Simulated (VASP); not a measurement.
Set up this calculation in VASP 6.6.1, as the native input.

```yaml
Task: relaxation of the atoms
Functional: PBE
Potentials_or_basis: VASP PAW PBE potentials, release 64 (Zn, O, N, H)
Cutoff: 450 eV
k_mesh: 2 × 2 × 2
Occupations: gaussian, width 0.01 eV
Spin: collinear spin, ferromagnetic start
Monkhorst-Pack_mesh: yes
```

The structure of Zn23HNO23 (a cell with a defect) lies in POSCAR:

```
Zn23HNO23
1.0
    3.2865000000     -5.6923860000      5.3003900000
    3.2865020000      5.6923860000      5.3003900000
   -6.5730020000      0.0000000000      5.3003900000
Zn O N H
23 23 1 1
Direct
    0.8332755000      0.6666090000      0.9999425000
    0.1666088300      0.4999423300      0.8332758300
    0.6666088300      0.4999423300      0.3332758300
    0.9999421700      0.3332756700      0.1666091700
    0.3332755000      0.6666090000      0.4999425000
    0.6666088300      0.9999423300      0.8332758300
    0.9999421700      0.8332756700      0.6666091700
    0.3332755000      0.1666090000      0.9999425000
    0.4999421700      0.8332756700      0.1666091700
    0.8332755000      0.1666090000      0.4999425000
    0.1666088300      0.9999423300      0.3332758300
    0.8332758300      0.4999423300      0.6666088300
    0.1666091700      0.8332756700      0.9999421700
    0.4999425000      0.6666090000      0.8332755000
    0.9999425000      0.6666090000      0.3332755000
    0.3332758300      0.4999423300      0.1666088300
    0.6666091700      0.8332756700      0.4999421700
    0.9999425000      0.1666090000      0.8332755000
    0.3332758300      0.9999423300      0.6666088300
    0.6666091700      0.3332756700      0.9999421700
    0.8332758300      0.9999423300      0.1666088300
    0.1666091700      0.3332756700      0.4999421700
    0.4999425000      0.1666090000      0.3332755000
    0.6263945000      0.2930610000      0.4597275000
    0.9597278300      0.6263943300      0.7930608300
    0.7930611700      0.4597276700      0.1263941700
    0.1263945000      0.2930610000      0.9597275000
    0.4597278300      0.6263943300      0.2930608300
    0.7930611700      0.9597276700      0.6263941700
    0.1263945000      0.7930610000      0.4597275000
    0.4597278300      0.1263943300      0.7930608300
    0.6263945000      0.7930610000      0.9597275000
    0.9597278300      0.1263943300      0.2930608300
    0.2930611700      0.9597276700      0.1263941700
    0.6263941700      0.4597276700      0.7930611700
    0.9597275000      0.7930610000      0.1263945000
    0.2930608300      0.6263943300      0.9597278300
    0.7930608300      0.6263943300      0.4597278300
    0.1263941700      0.4597276700      0.2930611700
    0.4597275000      0.7930610000      0.6263945000
    0.7930608300      0.1263943300      0.9597278300
    0.1263941700      0.9597276700      0.7930611700
    0.4597275000      0.2930610000      0.1263945000
    0.6263941700      0.9597276700      0.2930611700
    0.9597275000      0.2930610000      0.6263945000
    0.2930608300      0.1263943300      0.4597278300
    0.2930611700      0.4597276700      0.6263941700
    0.4735093000      0.2208868400      0.7202127100
```

One way to write it, as run:

INCAR

```
SYSTEM = Zn23HNO23
PREC = Normal
ENCUT = 450
EDIFF = 1E-6
ISMEAR = 0
SIGMA = 0.01
LREAL = Auto
LASPH = .TRUE.
NELM = 150
ALGO = Normal
ISIF = 2
LWAVE = .FALSE.
LCHARG = .FALSE.
ISPIN = 2
MAGMOM = 0 0 0 0 0 0 0 0 0 0 0 0 0 0 0 0 0 0 0 0 0 0 0 0 0 0 0 0 0 0 0 0 0 0 0 0 0 0 0 0 0 0 0 0 0 0 0 2
LORBIT = 11
GGA = PE
IBRION = 2
NSW = 70
EDIFFG = -0.025
AMIX = 0.2
BMIX = 1E-4
AMIX_MAG = 0.8
BMIX_MAG = 1E-4
ICORELEVEL = 1
ISYM = 0
KPAR = 4
NCORE = 2
```

KPOINTS

```
regular mesh
0
Monkhorst
  2 2 2
  0 0 0
```

Potentials or basis: VASP PAW PBE potentials, release 64 (Zn, O, N, H).

Command:

```console
$ cat potpaw_PBE.64/Zn/POTCAR potpaw_PBE.64/O/POTCAR potpaw_PBE.64/N/POTCAR potpaw_PBE.64/H/POTCAR > POTCAR
$ mpirun -np 8 vasp_std > vasp.out
```

Results of the run:

```yaml
Energy_gained_by_relaxing: 12.1 meV/atom
Ionic_steps: 28
Largest_force_after_relaxing: 0.022 eV/Å
Net_moment: 2.00 μB per cell
Site_moments: Zn +0.01, +0.07, +0.05, +0.00; O +0.06, +0.03, +0.04, +0.01, +0.00, +0.02, +0.05; N +0.75; H +0.00 μB
Valence_electrons_inside_the_program's_atomic_spheres: Zn 10.78, 10.83, 10.80, 10.79, 10.84, 10.81; O 4.98, 4.99, 5.00, 5.11; N 3.55; H 0.70
```

Wall time 36 min on 8 MPI ranks on AMD EPYC 9R45 96-Core Processor (Zen 5) (shared host), peak memory 0.52 GiB a rank.
